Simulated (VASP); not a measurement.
# CaHN (Imm2) in VASP: further runs, part 2 of 2

VASP 6.6.1.

### Step 4. Single point, r2SCAN (uniaxial strain along a: +4.5 %)

Input file POSCAR:

```
CaHN
1.0
    3.6807185811      0.0000000000      0.0000000000
    0.0000000000      3.4825937771      0.0000000000
    0.0000000000      0.0000000000      5.5943539385
Ca H N
2 2 2
Direct
    0.0000000000      0.0000000000      0.0518818047
    0.5000000000      0.5000000000      0.5518818047
    0.5000000000      0.5000000000      0.1402118036
    0.0000000000      0.0000000000      0.6402118036
    0.0000000000      0.0000000000      0.4579073917
    0.5000000000      0.5000000000      0.9579073917
```

Input file INCAR.step1:

```
PREC     = Accurate       # precision mode
ENCUT    = 520            # plane-wave cutoff, eV
ISMEAR   = 0              # smearing method
SIGMA    = 0.02           # smearing width, eV
LREAL    = F              # projectors in reciprocal space
LASPH    = T              # aspherical terms in the spheres
NELM     = 80             # most SCF steps
NBANDS   = 25             # bands
GGA      = PE             # functional
ALGO     = Normal         # electronic algorithm
EDIFF    = 1E-4           # SCF threshold, eV
LWAVE    = T              # write WAVECAR
LCHARG   = F              # write CHGCAR
```

Input file INCAR.step2:

```
PREC     = Accurate       # precision mode
ENCUT    = 520            # plane-wave cutoff, eV
EDIFF    = 1E-7           # SCF threshold, eV
ISMEAR   = 0              # smearing method
SIGMA    = 0.02           # smearing width, eV
LREAL    = F              # projectors in reciprocal space
LASPH    = T              # aspherical terms in the spheres
NELM     = 80             # most SCF steps
ALGO     = Normal         # electronic algorithm
ISIF     = 2              # what is computed and relaxed
LWAVE    = F              # write WAVECAR
LCHARG   = T              # write CHGCAR
METAGGA  = R2SCAN         # meta-GGA
LMIXTAU  = T            
LELF     = T              # ELF
LVHAR    = T            
NBANDS   = 25             # bands
ISTART   = 1
```

Input file KPOINTS:

```
Automatic mesh
0
Gamma
  6 6 4
```

On the command line:

```
> cat potpaw_PBE.64/Ca_sv/POTCAR potpaw_PBE.64/H/POTCAR potpaw_PBE.64/N/POTCAR > POTCAR
> cp INCAR.step1 INCAR
> mpirun -np 1 vasp_std > vasp.out
> cp INCAR.step2 INCAR
> mpirun -np 1 vasp_std > vasp.out
```

Run time: 5.1 min. Hardware: 1 thread of Oxide Virtual Turin-like, shared host; peak memory 0.2 GiB.

Results (log left out):

```
Free energy            : -44.5257 eV
Pressure               : -0.5 GPa
Largest force          : 0.348 eV/Å
Band gap on the k mesh : 2.65 eV
```

Forces in eV/Å, atoms in the order of the input:
```
Ca   0.000  0.000 -0.103
Ca   0.000  0.000 -0.103
H    0.000  0.000  0.348
H    0.000  0.000  0.348
N    0.000  0.000 -0.245
N    0.000  0.000 -0.245
```

Stress tensor (GPa, compression positive):
```
-6.24  0.00  0.00
 0.00  1.58  0.00
 0.00  0.00  3.29
```

Levels at points of the mesh, in eV from the valence-band top:
```
           k point  band 13  band 14  band 15  band 16  band 17  band 18  band 19  band 20
(0.00, 0.00, 0.00)    -0.53    -0.32    -0.17     0.00     2.65     3.10     4.78     5.00
(0.50, 0.00, 0.00)    -2.33    -2.33    -0.70    -0.70     3.73     3.73     5.72     5.72
(0.00, 0.50, 0.00)    -2.33    -2.33    -1.12    -1.12     3.78     3.78     5.79     5.79
(0.50, 0.50, 0.00)    -1.75    -1.75    -1.17    -1.17     3.62     3.62     4.88     4.88
(0.00, 0.00, 0.50)    -0.48    -0.48    -0.13    -0.13     3.80     3.80     4.68     4.68
(0.50, 0.00, 0.50)    -2.11    -2.11    -0.76    -0.76     4.73     4.73     6.05     6.05
(0.00, 0.50, 0.50)    -2.15    -2.15    -1.17    -1.17     4.90     4.90     5.99     5.99
(0.50, 0.50, 0.50)    -1.61    -1.61    -1.49    -1.49     5.38     5.38     5.51     5.51
```

Caveat: the cell differs from its parent crystal (uniaxial strain along a: +4.5 %); the stress differs along the axes, from -6 to 3 GPa; the PAW data sets were made with another functional, which shifts forces and pressure a little.

### Step 5. Single point, r2SCAN (uniaxial strain along a: +4.5 %, then relaxed in part)

Input file POSCAR:

```
CaHN
1.0
    3.6807185811      0.0000000000      0.0000000000
    0.0000000000      3.5064498347      0.0000000000
    0.0000000000      0.0000000000      5.6228496017
Ca H N
2 2 2
Direct
    0.0000000000      0.0000000000      0.0517368671
    0.5000000000      0.5000000000      0.5517368671
    0.5000000000      0.5000000000      0.1404206762
    0.0000000000      0.0000000000      0.6404206762
    0.0000000000      0.0000000000      0.4578434567
    0.5000000000      0.5000000000      0.9578434567
```

Input file INCAR.step1:

```
  ALGO = Normal
  EDIFF = 1E-4
  ENCUT = 520
  GGA = PE
  ISMEAR = 0
  LASPH = True
  LCHARG = False
  LREAL = False
  LWAVE = True
  NBANDS = 25
  NELM = 100
  PREC = Accurate
  SIGMA = 0.02
```

Input file INCAR.step2:

```
  ALGO = Normal
  EDIFF = 1E-6
  ENCUT = 520
  ISIF = 2
  ISMEAR = 0
  ISTART = 1
  LASPH = True
  LCHARG = True
  LELF = True
  LMIXTAU = True
  LREAL = False
  LVHAR = True
  LWAVE = False
  METAGGA = R2SCAN
  NBANDS = 25
  NELM = 100
  PREC = Accurate
  SIGMA = 0.02
```

Input file KPOINTS:

```
k-points
0
Gamma
  6 6 4
```

On the command line:

```
> cat potpaw_PBE.64/Ca_sv/POTCAR potpaw_PBE.64/H/POTCAR potpaw_PBE.64/N/POTCAR > POTCAR
> cp INCAR.step1 INCAR
> mpirun -np 1 vasp_std > vasp.out
> cp INCAR.step2 INCAR
> mpirun -np 1 vasp_std > vasp.out
```

It took 4.1 min on 1 thread of Oxide Virtual Turin-like, shared host; peak memory 0.21 GiB.

Results (log left out):

```
Free energy            : -44.5354 eV
Pressure               : -1.7 GPa
Largest force          : 0.095 eV/Å
Band gap on the k mesh : 2.59 eV
```

Forces in eV/Å, atoms in the order of the input:
```
Ca   0.000  0.000 -0.056
Ca   0.000  0.000 -0.056
H    0.000  0.000  0.095
H    0.000  0.000  0.095
N    0.000  0.000 -0.038
N    0.000  0.000 -0.038
```

Stress tensor (GPa, compression positive):
```
-6.46  0.00  0.00
 0.00  0.34  0.00
 0.00  0.00  1.10
```

Levels at points of the mesh, in eV from the valence-band top:
| k point | band 13 | band 14 | band 15 | band 16 | band 17 | band 18 | band 19 | band 20 |
| --- | --- | --- | --- | --- | --- | --- | --- | --- |
| (0.00, 0.00, 0.00) | -0.49 | -0.28 | -0.17 | 0.00 | 2.59 | 3.13 | 4.79 | 4.98 |
| (0.50, 0.00, 0.00) | -2.30 | -2.30 | -0.70 | -0.70 | 3.73 | 3.73 | 5.69 | 5.69 |
| (0.00, 0.50, 0.00) | -2.30 | -2.30 | -1.06 | -1.06 | 3.77 | 3.77 | 5.75 | 5.75 |
| (0.50, 0.50, 0.00) | -1.72 | -1.72 | -1.14 | -1.14 | 3.63 | 3.63 | 4.83 | 4.83 |
| (0.00, 0.00, 0.50) | -0.43 | -0.43 | -0.14 | -0.14 | 3.82 | 3.82 | 4.63 | 4.63 |
| (0.50, 0.00, 0.50) | -2.08 | -2.08 | -0.75 | -0.75 | 4.70 | 4.70 | 6.03 | 6.03 |
| (0.00, 0.50, 0.50) | -2.11 | -2.11 | -1.11 | -1.11 | 4.85 | 4.85 | 5.97 | 5.97 |
| (0.50, 0.50, 0.50) | -1.57 | -1.57 | -1.47 | -1.47 | 5.36 | 5.36 | 5.48 | 5.48 |

Caveat: the cell differs from its parent crystal (uniaxial strain along a: +4.5 %, then relaxed in part); the stress differs along the axes, from -6 to 1 GPa; the PAW data sets were made with another functional, which shifts forces and pressure a little.

### Step 6. The runs side by side

```csv
cell,gap on the mesh (eV),pressure (GPa),largest force (eV/Å)
"a = 3.628, b = 3.496, c = 5.616 Å, 6 atoms, atomic positions A",2.69,-0.1,0.28
"a = 3.628, b = 3.511, c = 5.635 Å, 6 atoms, atomic positions B",2.65,-1.0,0.09
"a = 3.681, b = 3.483, c = 5.594 Å, 6 atoms, atomic positions B",2.65,-0.5,0.35
"a = 3.681, b = 3.506, c = 5.623 Å, 6 atoms, atomic positions C",2.59,-1.7,0.09
```

Alike in all rows: task single point; level r2SCAN; potentials or basis VASP PAW PBE potentials, release 64 (Ca_sv, H, N); no spin polarisation; k mesh 6 × 6 × 4; cutoff (eV) 520; smearing gaussian 0.02 eV.

Caveats: the PAW data sets were made with another functional, which shifts forces and pressure a little; the stress differs along the axes, from -4 to 3 GPa (at least some runs); the stress differs along the axes, from -4 to 1 GPa (at least some runs); the stress differs along the axes, from -6 to 3 GPa (at least some runs); the stress differs along the axes, from -6 to 1 GPa (at least some runs).

Absolute energies hang on the potentials; compare differences alone.
